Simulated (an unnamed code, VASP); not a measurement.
# HfSiO4 (Hafnon) in two plane-wave programs

One calculation is typed for both programs; each brings its own data sets. How far apart do they land? The cell is taken from a series of runs on this material, whose earlier steps may have relaxed, scaled, displaced or heated it; both programs get it as it stands.

Calculated with the unnamed code; plane waves, with VASP 6.6.1 beside it; PBE and LDA.

### Step 1. The structure

The structure is tetragonal, space group I4_1/amd (No. 141). Conventional cell: a = 6.572 Å, b = 6.572 Å, c = 5.963 Å, α = 90.00°, β = 90.00°, γ = 90.00°. Nearest to Hf lie 8 O at 2.11 to 2.26 Å. Si has 4 O at 1.62 Å nearest. Nearest to O lie 1 Si at 1.62 Å and 2 Hf at 2.11 to 2.26 Å. Farther neighbours and most contacts between anions are not listed.

### Step 2. The unnamed code: single point, PBE

The unnamed code runs on its default PAW (the set named soft_2) files.

With cell and atoms fixed, the geometry can't cause a difference; cores, projectors, grids and the points listed under the comparison can.

input.yaml

```yaml
crystal:
  lattice:
    - [-3.28625, 3.28625, 2.9816]
    - [3.28625, -3.28625, 2.9816]
    - [3.28625, 3.28625, -2.9816]
  atoms:
    - { symbol: Hf, position: [0.0, 0.0, 0.0] }
    - { symbol: Hf, position: [0.75, 0.25, 0.5] }
    - { symbol: Si, position: [0.5, 0.5, 0.0] }
    - { symbol: Si, position: [0.25, 0.75, 0.5] }
    - { symbol: O, position: [0.6802, 0.4957, 0.8155] }
    - { symbol: O, position: [0.2457, 0.9302, 0.3155] }
    - { symbol: O, position: [0.6802, 0.8647, 0.1845] }
    - { symbol: O, position: [0.6147, 0.9302, 0.6845] }
    - { symbol: O, position: [0.0698, 0.3853, 0.3155] }
    - { symbol: O, position: [0.5043, 0.3198, 0.1845] }
    - { symbol: O, position: [0.0698, 0.7543, 0.6845] }
    - { symbol: O, position: [0.1353, 0.3198, 0.8155] }
kpoints:
  mp_grid: { grid: [5, 5, 5] }
scf:
  occupations: { method: fixed }
hamiltonian:
  xc: pbe
  pseudopotentials: { kind: paw }
output:
  optics:
    e_range: [0, 14]
    de: 0.05
    sigma: 0.1
    nscf_kmesh: { grid: [6, 6, 6] }
    bands: { spectra_wanted_up_to: 14 }
```

Run with:

```console
dft run input.yaml --threads 4 --pin off --max-ram 8192MiB --backend cpu --events-out ev --progress --plain --runs-dir out
```

Numbers of over 12 decimals in the logs are rounded to 6 here.

Log:

```text
Engine: dft, x86_64-unknown-linux-gnu
Pseudopotentials: kind: paw
Pseudopotential: Hf, paw, valence charge 26, recommended cutoff 420 eV (normal), Hf.paw
Pseudopotential: Si, paw, valence charge 4, recommended cutoff 420 eV (normal), Si.paw
Pseudopotential: O, paw, valence charge 6, recommended cutoff 420 eV (normal), O.paw
Functional definition: PBE
  parameter kappa = 0.804
  parameter beta = 0.066725
  exchange = pbe_x(kappa = kappa, mu = beta*pi^2/3)
  correlation = pbe_c(beta = beta)
Crystal: 12 atoms, lattice volume = 128.798 Å³
Basis set: ecut = 420 eV, 2513 PW (Γ)
Bands: 66, of which v1, the nominal top of the filled ones, is band 54 counted from 1 (53 counted from 0)
Symmetry: 16 space group operations
Space group: I41/amd (ITA 141), of the structure as read, at distance tolerance 5.1e-5 Å
k-points: 18 of 125
Non-local potential: Hf, projectors of the file, l = 0: 3, l = 1: 2, l = 2: 2, l = 3: 3
Non-local potential: Si, projectors of the file, l = 0: 2, l = 1: 2, l = 2: 2
Non-local potential: O, projectors of the file, l = 0: 2, l = 1: 2, l = 2: 1
PAW form: soft (Blöchl's): semilocal exchange-correlation on the pseudo side does not see the compensation charge
PAW one-centre angular grid: Hf, 590 points (default); XC on 64 Gauss nodes
PAW one-centre angular grid: Si, 110 points (default); XC on 64 Gauss nodes
PAW one-centre angular grid: O, 110 points (default); XC on 64 Gauss nodes
Initial density: superposition of atomic densities (neutral atoms: chi_scale 0, normalization atom), corrected by the library's trained network
Initial wavefunctions: pseudopotential atomic-orbital guess
Functional: x = pbe(κ = 0.804, μ = 0.219515), c = pbe(β = 0.066725)
SCF iter   1: F=—  HF=-37271.652998 eV  |F-HF|=—  |Δ(HF+E_count)|=         —  Δρ=1.99e-3  dr2=3.43e-3  ethr=1.77e-3  ⟨swp⟩=4.9  Hψ=4311  notcnv=0  defer=176
preconditioner: auto → Resta (q_TF=auto, 2.649 Å⁻¹)  ε∞=4.6  [insulator: Δε(μ)=5.434 eV  Ē_g=17.690 eV  n_scr=42 (ndim 8)  ℏωp=33.4 eV  f_vac=0.044  ε∞_Penn≈4.6]
SCF iter   2: F=—  HF=-37271.654402 eV  |F-HF|=—  |Δ(HF+E_count)|=   1.40e-3  Δρ=1.12e-3  dr2=8.41e-4  ethr=3.18e-6  ⟨swp⟩=2.2  Hψ=2347  notcnv=0  defer=180
SCF iter   3: F=—  HF=-37271.655146 eV  |F-HF|=—  |Δ(HF+E_count)|=   7.44e-4  Δρ=2.71e-4  dr2=1.25e-4  ethr=7.79e-7  ⟨swp⟩=2.0  Hψ=2013  notcnv=0  defer=180
SCF iter   4: F=—  HF=-37271.655165 eV  |F-HF|=—  |Δ(HF+E_count)|=   1.94e-5  Δρ=1.20e-4  dr2=2.17e-5  ethr=1.16e-7  ⟨swp⟩=2.0  Hψ=2055  notcnv=0  defer=153
SCF iter   5: F=—  HF=-37271.655166 eV  |F-HF|=—  |Δ(HF+E_count)|=   1.30e-6  Δρ=5.55e-5  dr2=5.97e-6  ethr=2.01e-8  ⟨swp⟩=2.9  Hψ=2038  notcnv=0  defer=76
SCF iter   6: F=—  HF=-37271.655168 eV  |F-HF|=—  |Δ(HF+E_count)|=   1.79e-6  Δρ=2.76e-5  dr2=8.89e-7  ethr=5.53e-9  ⟨swp⟩=2.0  Hψ=2080  notcnv=0  defer=75
SCF iter   7: F=—  HF=-37271.655168 eV  |F-HF|=—  |Δ(HF+E_count)|=   2.17e-7  Δρ=1.06e-5  dr2=1.21e-7  ethr=8.24e-10  ⟨swp⟩=2.0  Hψ=1941  notcnv=0  defer=75
SCF iter   8: F=—  HF=-37271.655168 eV  |F-HF|=—  |Δ(HF+E_count)|=   3.84e-8  Δρ=1.95e-6  dr2=4.53e-9  ethr=1.12e-10  ⟨swp⟩=2.0  Hψ=2085  notcnv=0  defer=75
SCF iter   9: F=—  HF=-37271.655168 eV  |F-HF|=—  |Δ(HF+E_count)|=   5.25e-9  Δρ=3.24e-7  dr2=1.13e-10  ethr=4.19e-12  ⟨swp⟩=2.0  Hψ=2053  notcnv=0  defer=75
SCF iter  10: F=—  HF=-37271.655168 eV  |F-HF|=—  |Δ(HF+E_count)|=  1.60e-10  Δρ=1.06e-7  dr2=1.40e-11  ethr=1.00e-12  ⟨swp⟩=1.3  Hψ=1118  notcnv=0  defer=75
SCF iter  11: F=-37271.655168 eV  HF=-37271.655168 eV  |F-HF|=1.46e-11  |Δ(HF+E_count)|=  1.46e-11  Δρ=1.86e-8  dr2=3.62e-13  ethr=1.00e-12  ⟨swp⟩=10.6  Hψ=4069  notcnv=0
SCF 1 converged in 11 iterations: F = -37271.655168 eV  dr2 = 3.62e-13
  greatest PAW one-centre occupation: 0.999 electrons in one spin orbital (limit 2), on the Hf atom at site 1 (counted from 0), in its partial waves of l = 0
NSCF: frozen V_eff on 30 k-points
NSCF: frozen V_eff on 1 k-points
[...]
output.optics: what the bands over the 99 summed would add to eps1, eps2 and the energy-loss function is held between a lower and an upper bound (7 Lanczos steps). eps1, eps2 and their loss function (loss_summed_bands) are given on every row as the summed bands alone make them. Along an axis, on a row where the two bounds hold the loss function to about 1 % of the greater of itself and 0.5 % of |1/eps|, its cell (loss_completed) is given, with the completed eps1 and eps2 that it is formed of (a cell that is left empty reads nan in the table and null in the record). The two bounds hold it so along every axis on all 281 rows up to 14.000 eV. [rest of the remark cut]
SCF converged after 11 iterations
Free energy (F): -37271.655168 eV
Harris-Foulkes:  -37271.655168 eV  (|F-HF|=1.46e-11)
Internal energy: -37271.655168 eV  (E = F + TS)
E sigma→0 (E₀):  -37271.655168 eV
Fermi energy:    10.083329 eV
--- Per-component energies (eV) ---
  E_band       = -205.019801
  E_kinetic    = 2351.631927
  E_local      = -15936.179563  (includes V_loc(G=0)·N_el)
  E_nonlocal   = -2052.164238
  E_hartree    = 7130.604705
  E_xc         = -1305.817714
  E_vxc        = -1386.179481  (∫ρ·V_xc dr)
  E_paw        = -16148.338667  (= ΣΔE_a)
  E_vpaw       = 2556.642110  (= ΣTr[D̂ρ^β])
  E_aug_tail   = 0.020032  (compensation charges beyond the density's cutoff)
  E_ewald      = -11311.411650
  E_smearing   = -0.000000  (= −TS)
  E_closure    = -0.000000  (closes the sum)
  Σ components = -37271.655168   (vs F -37271.655168, Δ=0.00e0)
--- Band table (eV; the first three rows and the last of 18) ---
  k-point 0: bands = [... 50 lower, 9.5204, 9.5204, 9.5375, 10.0833, 15.9282, 16.1983, 16.3382, 16.3813, ... 8 higher]
  k-point 1: bands = [... 50 lower, 9.2775, 9.3933, 9.5411, 9.9208, 15.7903, 15.8947, 16.2913, 16.3584, ... 8 higher]
  k-point 2: bands = [... 50 lower, 9.2059, 9.2609, 9.4782, 9.5925, 15.5811, 15.5967, 16.4635, 16.4962, ... 8 higher]
  k-point 17: bands = [... 50 lower, 9.0018, 9.0876, 9.1509, 9.2559, 16.2086, 16.2589, 16.7492, 16.8403, ... 8 higher]
```

The job ended after 43 s (4 threads of Intel Xeon Platinum 8375C at 2.90GHz (Ice Lake), shared host; peak memory 2.3 GiB).

### Step 3. VASP: single point, PBE

The same cell, functional and mesh now go to VASP, with its own data sets.

Lines of VASP's logs that name or quote its potential files are left out.

INCAR

```
SYSTEM = HfSiO4
PREC = Accurate
ENCUT = 520
EDIFF = 1E-06
NELM = 120
ISMEAR = 0
SIGMA = 0.01
LREAL = .FALSE.
ALGO = Normal
GGA = PE
NBANDS = 50
LASPH = .TRUE.
LORBIT = 11
LWAVE = .FALSE.
LCHARG = .FALSE.
ISIF = 2
GGA_COMPAT = .FALSE.
EFERMI = MIDGAP
KPAR = 2
```

POSCAR

```
HfSiO4
1.0
   -3.2862500000      3.2862500000      2.9816000000
    3.2862500000     -3.2862500000      2.9816000000
    3.2862500000      3.2862500000     -2.9816000000
Hf Si O
2 2 8
Direct
    0.0000000000      0.0000000000      1.0000000000
    0.7500000000      0.2500000000      0.5000000000
    0.5000000000      0.5000000000      1.0000000000
    0.2500000000      0.7500000000      0.5000000000
    0.6802000000      0.4957000000      0.8155000000
    0.2457000000      0.9302000000      0.3155000000
    0.6802000000      0.8647000000      0.1845000000
    0.6147000000      0.9302000000      0.6845000000
    0.0698000000      0.3853000000      0.3155000000
    0.5043000000      0.3198000000      0.1845000000
    0.0698000000      0.7543000000      0.6845000000
    0.1353000000      0.3198000000      0.8155000000
```

KPOINTS

```
Automatic mesh
0
Gamma
5 5 5
0 0 0
```

PAW data sets: Hf_pv, Si and O (PBE family, release 64).

Run with:

```console
mpirun -np 2 vasp_std
```

Log:

```text
[banner, memory and clock lines left out]
running    2 mpi-ranks, on    1 nodes
 distrk:  each k-point on    1 cores,    2 groups
 distr:  one band on    1 cores,    1 groups

 POSCAR found type information on POSCAR HfSiO
 POSCAR found :  3 types and      12 ions
 LDA part: xc-table for (Slater+PW92), standard interpolation
 POSCAR, INCAR and KPOINTS ok, starting setup
 FFT: planning ... GRIDC
 FFT: planning ... GRID_SOFT
 FFT: planning ... GRID
 WAVECAR not read
 entering main loop
       N       E                     dE             d eps       ncg     rms          rms(c)
DAV:   1     0.457726329501E+03    0.45773E+03   -0.42416E+04  1800   0.149E+03
DAV:   2    -0.966628160772E+02   -0.55439E+03   -0.53615E+03  2198   0.368E+02
DAV:   3    -0.125301715699E+03   -0.28639E+02   -0.28502E+02  2176   0.807E+01
DAV:   4    -0.125656895496E+03   -0.35518E+00   -0.35469E+00  2336   0.983E+00
DAV:   5    -0.125661405976E+03   -0.45105E-02   -0.45085E-02  2232   0.104E+00    0.719E+01
DAV:   6    -0.108660963838E+03    0.17000E+02   -0.67410E+01  2040   0.374E+01    0.586E+01
DAV:   7    -0.108618840381E+03    0.42123E-01   -0.32834E+00  2264   0.832E+00    0.408E+01
DAV:   8    -0.108646746783E+03   -0.27906E-01   -0.61182E-01  2238   0.450E+00    0.118E+01
DAV:   9    -0.108597178668E+03    0.49568E-01   -0.22236E-01  2062   0.234E+00    0.263E+00
DAV:  10    -0.108597641248E+03   -0.46258E-03   -0.10144E-02  2288   0.545E-01    0.367E-01
DAV:  11    -0.108597560368E+03    0.80880E-04   -0.90716E-04  2152   0.152E-01    0.242E-01
DAV:  12    -0.108597678562E+03   -0.11819E-03   -0.14858E-04  2176   0.583E-02    0.715E-02
DAV:  13    -0.108597706409E+03   -0.27846E-04   -0.27151E-05  2256   0.272E-02    0.521E-02
DAV:  14    -0.108597706477E+03   -0.68478E-07   -0.11572E-06  1568   0.579E-03
   1 F= -.10859771E+03 E0= -.10859771E+03  d E =0.000000E+00
```

OUTCAR, selected parts (step 3):

```text
ion  position               nearest neighbor table
   1  0.000  0.000  0.000-   6 2.11   8 2.11   9 2.11  11 2.11   7 2.26  10 2.26  12 2.26   5 2.26
                             3 2.98   3 2.98   2 3.61   2 3.61   2 3.61   2 3.61
   2  0.750  0.250  0.500-   5 2.11   7 2.11  10 2.11  12 2.11   9 2.26  11 2.26   8 2.26   6 2.26
                             4 2.98   4 2.98   1 3.61   1 3.61   1 3.61   1 3.61
   3  0.500  0.500  0.000-   5 1.62   7 1.62  10 1.62  12 1.62   1 2.98   1 2.98
   4  0.250  0.750  0.500-   6 1.62   8 1.62   9 1.62  11 1.62   2 2.98   2 2.98
   5  0.680  0.496  0.816-   3 1.62   2 2.11   1 2.26
   6  0.246  0.930  0.316-   4 1.62   1 2.11   2 2.26
   7  0.680  0.865  0.184-   3 1.62   2 2.11   1 2.26
   8  0.615  0.930  0.684-   4 1.62   1 2.11   2 2.26
   9  0.070  0.385  0.316-   4 1.62   1 2.11   2 2.26
  10  0.504  0.320  0.184-   3 1.62   2 2.11   1 2.26
  11  0.070  0.754  0.684-   4 1.62   1 2.11   2 2.26
  12  0.135  0.320  0.816-   3 1.62   2 2.11   1 2.26

  LATTYP: Found a body centered tetragonal cell.
 ALAT       =     6.5725000000
 C/A-ratio  =     0.9072955496

 Subroutine GETGRP returns: Found 16 space group operations
 (whereof  8 operations were pure point group operations)

The static configuration has the point symmetry D_2d.
 The point group associated with its full space group is D_4h.

 Found     18 irreducible k-points:

   k-points           NKPTS =     18   k-points in BZ     NKDIM =     18   number of bands    NBANDS=     50

   dimension x,y,z NGX =    42 NGY =   42 NGZ =   42
   dimension x,y,z NGXF=    84 NGYF=   84 NGZF=   84

   ENCUT  =  520.0 eV  38.22 Ry    6.18 a.u.  10.27 10.27 10.27*2*pi/ulx,y,z

   NELECT =      76.0000    total number of electrons

 k-points in reciprocal lattice and weights: Automatic mesh
   0.00000000  0.00000000  0.00000000       0.008
   0.20000000 -0.00000000  0.00000000       0.064
   0.40000000 -0.00000000  0.00000000       0.064
   0.20000000  0.20000000  0.00000000       0.064
   0.40000000  0.20000000  0.00000000       0.128
  -0.40000000  0.20000000 -0.00000000       0.128
  -0.20000000  0.20000000  0.00000000       0.032
   0.40000000  0.40000000  0.00000000       0.064
  -0.40000000  0.40000000  0.00000000       0.032
[...]
-0.40000000  0.40000000  0.40000000       0.032
  -0.40000000 -0.40000000  0.40000000       0.016

 average (electrostatic) potential at core
       1 -37.7177       2 -37.7177       3 -84.2777       4 -84.2777       5 -70.2866
       6 -70.2866       7 -70.2866       8 -70.2866       9 -70.2866      10 -70.2866
      11 -70.2866      12 -70.2866

 E-fermi :   6.0113

 k-point     1 :       0.0000    0.0000    0.0000
  band No.  band energies     occupation
    ...
     34       2.6175      2.00000
     35       2.7219      2.00000
     36       2.7219      2.00000
     37       2.7522      2.00000
     38       3.3101      2.00000
     39       9.0956      0.00000
     40       9.3715      0.00000
     41       9.5467      0.00000
     42       9.5467      0.00000
     43       9.5544      0.00000
    ...

 k-point     2 :       0.2000   -0.0000    0.0000
  band No.  band energies     occupation
    ...
     34       2.4022      2.00000
     35       2.6446      2.00000
     36       2.7453      2.00000
     37       2.8984      2.00000
     38       3.2321      2.00000
     39       9.0234      0.00000
     40       9.2736      0.00000
     41       9.5098      0.00000
     42       9.7238      0.00000
     43      10.1704      0.00000
    ...

 k-point     3 :       0.4000   -0.0000    0.0000
  band No.  band energies     occupation
    ...
     34       2.2019      2.00000
     35       2.4469      2.00000
     36       2.4995      2.00000
     37       3.0338      2.00000
     38       3.1245      2.00000
     39       8.9670      0.00000
     40       9.1626      0.00000
     41       9.7563      0.00000
     42      10.0143      0.00000
     43      10.2958      0.00000
    ...

  Total        4.3596907      4.3596907      5.2898742      0.0000000     -0.0000000      0.0000000
  in kB       54.2320086     54.2320086     65.8029491      0.0000000     -0.0000000      0.0000000
  external PRESSURE =      58.0889887 kB  Pullay stress =       0.0000000 kB

  energy-cutoff  :      520.00
  volume of cell :      128.80
      direct lattice vectors                 reciprocal lattice vectors
    -3.286250000  3.286250000  2.981600000     0.000000000  0.152149106  0.167695197
     3.286250000 -3.286250000  2.981600000     0.152149106  0.000000000  0.167695197
     3.286250000  3.286250000 -2.981600000     0.152149106  0.152149106  0.000000000

 POSITION                                       TOTAL-FORCE (eV/Angst)
 -----------------------------------------------------------------------------------
      0.00000      0.00000      0.00000         0.000000      0.000000     -0.000000
     -0.00000      3.28625      1.49080         0.000000      0.000000     -0.000000
      0.00000      0.00000      2.98160         0.000000      0.000000     -0.000000
      3.28625     -0.00000      1.49080         0.000000      0.000000     -0.000000
      2.07362      3.28625      1.07457        -0.410028      0.000000      0.336149
      3.28625     -1.21263      2.56537         0.000000     -0.410028      0.336149
      1.21263     -0.00000      4.05617         0.410028      0.000000      0.336149
      3.28625      1.21263      2.56537         0.000000      0.410028      0.336149
      2.07362      0.00000      0.41623        -0.410028     -0.000000     -0.336149
      0.00000      1.21263      1.90703         0.000000      0.410028     -0.336149
      4.49888      0.00000      0.41623         0.410028      0.000000     -0.336149
      3.28625      2.07362     -1.07457        -0.000000     -0.410028     -0.336149
 -----------------------------------------------------------------------------------
    total drift:                               -0.000000     -0.000000      0.000000

  FREE ENERGIE OF THE ION-ELECTRON SYSTEM (eV)
  ---------------------------------------------------
  free  energy   TOTEN  =      -108.5977064771 eV

  energy  without entropy=     -108.5977064771  energy(sigma->0) =     -108.59770648

 total charge
# of ion       s       p       d       tot
------------------------------------------
    1        0.290   6.593   1.370   8.252
    2        0.290   6.593   1.370   8.252
    3        0.672   1.032   0.000   1.704
    4        0.672   1.032   0.000   1.704
    5        1.557   3.625   0.000   5.182
    6        1.557   3.625   0.000   5.182
    7        1.557   3.625   0.000   5.182
    8        1.557   3.625   0.000   5.182
    9        1.557   3.625   0.000   5.182
   10        1.557   3.625   0.000   5.182
   11        1.557   3.625   0.000   5.182
   12        1.557   3.625   0.000   5.182
--------------------------------------------------
tot         14.379  44.246   2.740  61.365

[... 3 further parts left out ...]
```

The run ends at a pressure of 5.81 GPa, with forces up to 0.53 eV/Å.

### Step 4. Comparison

Known differences besides the potentials themselves: fixed occupations in the unnamed code, narrow Gaussian smearing in VASP; the data sets hold 108 valence electrons in the unnamed code (on its default PAW (the set named soft_2) files) and 76 in VASP; the cutoff is 420 eV in the unnamed code and 520 eV in VASP. Total energies have different zeros and are not compared.

Compared:

```csv
quantity,unnamed code,VASP,difference
gap on the k mesh (eV),5.459,5.402,+0.057
```

A gap on the mesh is an upper bound, since the band edges may lie between its points; neither run holds spin-orbit coupling, which can move the band edges of a compound of Hf.

(Part 1 of 2 ends here.)

[Lines on the potential files, build, host, timing and source positions are cut from VASP's logs without a mark.]

[Logs are printed without paths, hosts, clocks, repeated set-up lines and the standing remarks that a program may print on its own settings, such as how far it seeks lower states.]

[Hosts, paths, dates, database ids (printed as entryN), source tags and the programs' standing remarks are cut or masked in the printed files.]

[VASP runs that did not converge can be left out without a line of their own.]
